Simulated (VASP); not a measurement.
# SrFeO3 (Pm-3m) in VASP: single point with PBEsol+U

Aim: the single point of SrFeO3 with PBEsol+U.

Program: VASP 6.6.1. These are calculated values, not measurements. Logs are shortened: lines on timing, memory, paths and dates and some standing lists are left out, and cuts for length are marked.

## 1. The cell of the first run

The structure is cubic, space group Pm-3m (No. 221). The conventional cell has a = 3.831 Å, b = 3.831 Å, c = 3.831 Å, α = 90.00°, β = 90.00°, γ = 90.00°. Within 3.6 Å of Sr (site symmetry m-3m) lie 12 O at 2.71 Å and 8 Fe at 3.32 Å. Fe (site symmetry m-3m) has 6 O at 1.92 Å within 2.5 Å. O (site symmetry 4/mmm) has 2 Fe at 1.92 Å within 2.5 Å.

## 2. Single point, PBEsol+U, collinear spin, ferromagnetic start

INCAR reads:

```
  PREC = Accurate
  ENCUT = 1340
  EDIFF = 1E-6
  ISMEAR = 1
  SIGMA = 0.15
  LREAL = False
  LASPH = True
  NELM = 200
  ALGO = Normal
  ISIF = 2
  LWAVE = False
  LCHARG = True
  ISPIN = 2
  MAGMOM = 0 3.5 0 0 0
  LORBIT = 11
  LMAXMIX = 4
  LDAU = True
  LDAUTYPE = 1
  LDAUL = -1 2 -1
  LDAUU = 0 4.4 0
  LDAUJ = 0 0.9 0
  LDAUPRINT = 1
  GGA = PS
  LELF = True
  LVHAR = True
  NBANDS = 34
  GGA_COMPAT = False
```

KPOINTS reads:

```
regular mesh
0
Gamma
  5 5 5
```

POSCAR reads:

```
SrFeO3
1.0
    3.8308205703      0.0000000000      0.0000000000
    0.0000000000      3.8308205703      0.0000000000
    0.0000000000      0.0000000000      3.8308205703
Sr Fe O
1 1 3
Direct
    0.0000000000      0.0000000000      0.0000000000
    0.5000000000      0.5000000000      0.5000000000
    0.0000000000      0.5000000000      0.5000000000
    0.5000000000      0.0000000000      0.5000000000
    0.5000000000      0.5000000000      0.0000000000
```

Potentials or basis: VASP PAW PBE potentials, release 64 (Sr_sv, Fe_sv, O_h).

The run is started by

```sh
$ cat potpaw_PBE.64/Sr_sv/POTCAR potpaw_PBE.64/Fe_sv/POTCAR potpaw_PBE.64/O_h/POTCAR > POTCAR
$ mpirun -np 1 vasp_std > vasp.out
```

OUTCAR:

```text
PREC = Accurate
   ENCUT = 1340
   EDIFF = 1E-6
   ISMEAR = 1
   LREAL = False
   LASPH = True
   NELM = 200
   ISIF = 2
   ISPIN = 2
   LORBIT = 11
   GGA = PS

 ion  position               nearest neighbor table
   1  0.000  0.000  0.000-   3 2.71   4 2.71   5 2.71   3 2.71   4 2.71   3 2.71   5 2.71   3 2.71
                             4 2.71   5 2.71   4 2.71   5 2.71   2 3.32   2 3.32   2 3.32   2 3.32
   2  0.500  0.500  0.500-   3 1.92   4 1.92   5 1.92   5 1.92   4 1.92   3 1.92   1 3.32   1 3.32
                             1 3.32   1 3.32   1 3.32   1 3.32   1 3.32   1 3.32
   3  0.000  0.500  0.500-   2 1.92   2 1.92   1 2.71   1 2.71   1 2.71   1 2.71
   4  0.500  0.000  0.500-   2 1.92   2 1.92   1 2.71   1 2.71   1 2.71   1 2.71
   5  0.500  0.500  0.000-   2 1.92   2 1.92   1 2.71   1 2.71   1 2.71   1 2.71

  LATTYP: Found a simple cubic cell.
 ALAT       =     3.8308205703

  Lattice vectors:

 A1 = (   3.8308205703,   0.0000000000,   0.0000000000)
 A2 = (   0.0000000000,   3.8308205703,   0.0000000000)
 A3 = (   0.0000000000,   0.0000000000,   3.8308205703)

Analysis of symmetry for initial positions (statically):
=====================================================================
 Subroutine PRICEL returns:
 Original cell was already a primitive cell.

 Routine SETGRP: Setting up the symmetry group for a
 simple cubic supercell.

 Subroutine GETGRP returns: Found 48 space group operations
 (whereof 48 operations were pure point group operations)
 out of a pool of 48 trial point group operations.

The static configuration has the point symmetry O_h .

Analysis of symmetry for dynamics (positions and initial velocities):
=====================================================================
 Subroutine PRICEL returns:
 Original cell was already a primitive cell.

 Routine SETGRP: Setting up the symmetry group for a
 simple cubic supercell.

 Subroutine GETGRP returns: Found 48 space group operations
 (whereof 48 operations were pure point group operations)
 out of a pool of 48 trial point group operations.

The dynamic configuration has the point symmetry O_h .

Analysis of structural, dynamic, and magnetic symmetry:
=====================================================================
 Subroutine PRICEL returns:
 Original cell was already a primitive cell.

 Routine SETGRP: Setting up the symmetry group for a
 simple cubic supercell.

 Subroutine GETGRP returns: Found 48 space group operations
 (whereof 48 operations were pure point group operations)
 out of a pool of 48 trial point group operations.

The overall configuration has the point symmetry O_h .

 Subroutine INISYM returns: Found 48 space group operations
 (whereof 48 operations are pure point group operations),
 and found     1 'primitive' translations

----------------------------------------------------------------------------------------

                                     Primitive cell

  volume of cell :      56.2180

  direct lattice vectors                    reciprocal lattice vectors
     3.830820570  0.000000000  0.000000000     0.261040678  0.000000000  0.000000000
     0.000000000  3.830820570  0.000000000     0.000000000  0.261040678  0.000000000
     0.000000000  0.000000000  3.830820570     0.000000000  0.000000000  0.261040678

  length of vectors
     3.830820570  3.830820570  3.830820570     0.261040678  0.261040678  0.261040678

  position of ions in fractional coordinates (direct lattice)
     0.000000000  0.000000000  0.000000000
     0.500000000  0.500000000  0.500000000
     0.000000000  0.500000000  0.500000000
     0.500000000  0.000000000  0.500000000
     0.500000000  0.500000000  0.000000000

  ion indices of the primitive-cell ions
   primitive index   ion index
                 1           1
[... 83 lines left out ...]
  Fermi-wavevector in a.u.,A,eV,Ry     =   1.508692  2.851014 30.968921  2.276151
  Thomas-Fermi vector in A             =   2.619113
   LORBIT       =     11    0 simple, 1 ext, 2 COOP (PROOUT), +10 PAW based schemes
 LDA+U is selected, type is set to LDAUTYPE =  1
   angular momentum for each species LDAUL =    -1    2   -1
   U (eV)           for each species LDAUU =   0.0  4.4  0.0
   J (eV)           for each species LDAUJ =   0.0  0.9  0.0
   GGA     = PS    functional components
   LHFCALC =     F    Hartree Fock is set to
   AEXX    =    0.0000 exact exchange contribution
   IVDW    =     0    specifies the selected vdW correction
   LEPSILON=     F    determine dielectric tensor
   LRPA    =     F    only Hartree local field effects (RPA)
 spin polarized calculation
 Methfessel and Paxton  Order N= 1 SIGMA  =   0.15
  energy-cutoff  :     1340.00
  volume of cell :       56.22
 maximum number of plane-waves:      6291
 NGX is ok and might be reduce to    48
   NGX = 23   NGY = 23   NGZ = 23

atom =   2  type =  2  l = 2

 onsite density matrix

spin component  1

  0.9251 -0.0000  0.0000 -0.0000  0.0000
 -0.0000  0.9251 -0.0000 -0.0000 -0.0000
  0.0000 -0.0000  0.7886  0.0000 -0.0000
 -0.0000 -0.0000  0.0000  0.9251 -0.0000
  0.0000 -0.0000 -0.0000 -0.0000  0.7886

spin component  2

  0.1314  0.0000 -0.0000  0.0000 -0.0000
  0.0000  0.1314  0.0000  0.0000  0.0000
 -0.0000  0.0000  0.2387  0.0000  0.0000
  0.0000  0.0000  0.0000  0.1314  0.0000
 -0.0000  0.0000  0.0000  0.0000  0.2387

 occupancies and eigenvectors

  o =  0.1314  v =  0.0000  0.0000  0.0000  0.0000  0.0000  1.0000  0.0000  0.0000  0.0000  0.0000      0.0000  0.0000  0.0000  0.0000  0.0000  0.0000  0.0000  0.0000  0.0000  0.0000
  o =  0.1314  v =  0.0000  0.0000  0.0000  0.0000  0.0000  0.0000 -0.9999 -0.0000  0.0148  0.0000      0.0000  0.0000  0.0000  0.0000  0.0000  0.0000  0.0000  0.0000  0.0000  0.0000
  o =  0.1314  v =  0.0000  0.0000  0.0000  0.0000  0.0000  0.0000 -0.0148  0.0000 -0.9999  0.0000      0.0000  0.0000  0.0000  0.0000  0.0000  0.0000  0.0000  0.0000  0.0000  0.0000
  o =  0.2387  v =  0.0000  0.0000  0.0000  0.0000  0.0000  0.0000  0.0000 -0.0189 -0.0000  0.9998      0.0000  0.0000  0.0000  0.0000  0.0000  0.0000  0.0000  0.0000  0.0000  0.0000
  o =  0.2387  v =  0.0000  0.0000  0.0000  0.0000  0.0000  0.0000  0.0000 -0.9998  0.0000 -0.0189      0.0000  0.0000  0.0000  0.0000  0.0000  0.0000  0.0000  0.0000  0.0000  0.0000
  o =  0.7886  v =  0.0000  0.0000 -0.9999  0.0000 -0.0164  0.0000  0.0000  0.0000  0.0000  0.0000      0.0000  0.0000  0.0000  0.0000  0.0000  0.0000  0.0000  0.0000  0.0000  0.0000
  o =  0.7886  v =  0.0000 -0.0000 -0.0164  0.0000  0.9999  0.0000  0.0000  0.0000  0.0000  0.0000      0.0000  0.0000  0.0000  0.0000  0.0000  0.0000  0.0000  0.0000  0.0000  0.0000
  o =  0.9251  v =  0.0000 -0.0512 -0.0000 -0.9987  0.0000  0.0000  0.0000  0.0000  0.0000  0.0000      0.0000  0.0000  0.0000  0.0000  0.0000  0.0000  0.0000  0.0000  0.0000  0.0000
  o =  0.9251  v =  1.0000  0.0000  0.0000  0.0000  0.0000  0.0000  0.0000  0.0000  0.0000  0.0000      0.0000  0.0000  0.0000  0.0000  0.0000  0.0000  0.0000  0.0000  0.0000  0.0000
  o =  0.9251  v =  0.0000  0.9987  0.0000 -0.0512  0.0000  0.0000  0.0000  0.0000  0.0000  0.0000      0.0000  0.0000  0.0000  0.0000  0.0000  0.0000  0.0000  0.0000  0.0000  0.0000

 number of electron      44.0000000 magnetization       3.9936204

 Free energy of the ion-electron system (eV)
  ---------------------------------------------------
  ext. energy  EPLUGINS =         0.00000000
  ---------------------------------------------------
  free energy    TOTEN  =       -34.43943585 eV

  energy without entropy =      -34.43497639  energy(sigma->0) =      -34.43794937

 E-fermi :   5.1676     XC(G=0): -11.8645

 val. band max:        5.1597703662   @ k =   0.2000   0.2000   0.0000
 cond. band min:       5.2116215628   @ k =   0.4000   0.4000   0.2000
 fundamental gap:      0.0518511966
 Fermi energy:         5.1675832522

 spin component 1

 k-point     1 :       0.0000    0.0000    0.0000
  band No.  band energies     occupation
      1     -85.7022      1.00000
      2     -51.7906      1.00000
      3     -51.7906      1.00000
      4     -51.7906      1.00000
      5     -27.3981      1.00000
      6     -13.3114      1.00000
[... 359 lines left out ...]
     33      19.8298      0.00000
     34      19.8370      0.00000
 Fermi energy:         5.1675832522

 spin component 2

 k-point     1 :       0.0000    0.0000    0.0000
  band No.  band energies     occupation
      1     -81.4268      1.00000
      2     -47.6223      1.00000
      3     -47.6223      1.00000
      4     -47.6223      1.00000
      5     -27.3906      1.00000
      6     -13.1003      1.00000
[... 359 lines left out ...]
     33      20.0527      0.00000
     34      20.0534      0.00000

------------------------ aborting loop because EDIFF is reached ----------------------------------------

  FORCE on cell =-STRESS in cart. coord.  units (eV):
  Direction    XX          YY          ZZ          XY          YZ          ZX
  --------------------------------------------------------------------------------------
  -------------------------------------------------------------------------------------
  Total       -0.1985861     -0.1985861     -0.1985861     -0.0000000      0.0000000      0.0000000
  in kB       -5.6595770     -5.6595770     -5.6595770     -0.0000000      0.0000000      0.0000000
  external PRESSURE =      -5.6595770 kB  Pullay stress =       0.0000000 kB

 VOLUME and BASIS-vectors are now :
 -----------------------------------------------------------------------------
  energy-cutoff  :     1340.00
  volume of cell :       56.22
      direct lattice vectors                 reciprocal lattice vectors
     3.830820570  0.000000000  0.000000000     0.261040678  0.000000000  0.000000000
     0.000000000  3.830820570  0.000000000     0.000000000  0.261040678  0.000000000
     0.000000000  0.000000000  3.830820570     0.000000000  0.000000000  0.261040678

 POSITION                                       TOTAL-FORCE (eV/Angst)
 -----------------------------------------------------------------------------------
      0.00000      0.00000      0.00000         0.000000      0.000000      0.000000
      1.91541      1.91541      1.91541         0.000000      0.000000      0.000000
      0.00000      1.91541      1.91541         0.000000      0.000000      0.000000
      1.91541      0.00000      1.91541         0.000000      0.000000      0.000000
      1.91541      1.91541      0.00000         0.000000      0.000000      0.000000
 -----------------------------------------------------------------------------------
    total drift:                                0.000000     -0.000000     -0.000000

  FREE ENERGIE OF THE ION-ELECTRON SYSTEM (eV)
  ---------------------------------------------------
  free  energy   TOTEN  =       -34.4394358533 eV

  energy  without entropy=      -34.4349763891  energy(sigma->0) =      -34.43794937

 total charge

# of ion       s       p       d       tot
------------------------------------------
    1        2.000   5.771   0.223   7.993
    2        2.166   6.071   5.200  13.437
    3        1.039   2.305   0.000   3.344
    4        1.039   2.305   0.000   3.344
    5        1.039   2.305   0.000   3.344
--------------------------------------------------
tot          7.283  18.757   5.422  31.462

 magnetization (x)

# of ion       s       p       d       tot
------------------------------------------
    1        0.001   0.003   0.005   0.009
    2        0.017   0.014   3.475   3.505
    3        0.011   0.063   0.000   0.074
    4        0.011   0.063   0.000   0.074
    5        0.011   0.063   0.000   0.074
--------------------------------------------------
tot          0.051   0.205   3.480   3.737
```

Wall time 6.3 min (1 thread of AMD EPYC 7R43 (Zen 3), shared host); peak memory 0.45 GiB.

Results:

```yaml
Free_energy: -34.4394 eV
Pressure: -0.6 GPa
Band_gap_on_the_k_mesh: zero (filled and empty bands overlap)
Net_moment: 3.99 μB per cell
Site_moments: Sr +0.01; Fe +3.50; O +0.07 μB
Valence_electrons_inside_the_program's_atomic_spheres: Sr 7.99; Fe 13.44; O 3.34
```

Levels at points of the mesh, in eV from the Fermi level:
Spin up:
```
           k point  band 22  band 23  band 24  band 25  band 26  band 27
(0.00, 0.00, 0.00)    -1.65    -0.92    -0.92    -0.92     5.23     5.23
```
Spin down:
```
           k point  band 17  band 18  band 19  band 20  band 21  band 22  band 23  band 24
(0.00, 0.00, 0.00)    -1.37    -0.74    -0.74    -0.74     0.41     0.41     0.41     1.20
```

Eigenvalues of the final occupation matrices:
```csv
site,spin,trace,eigenvalues
site 2 d,1,4.35,0.79 0.79 0.93 0.93 0.93
site 2 d,2,0.87,0.13 0.13 0.13 0.24 0.24
```

Caveat: the PAW data sets were made with another functional, which shifts forces and pressure a little; a cell with one magnetic atom can't hold antiferromagnetic order, which such compounds often take.

The gap in the log of VASP goes by the Fermi energy; the results here count the filled bands.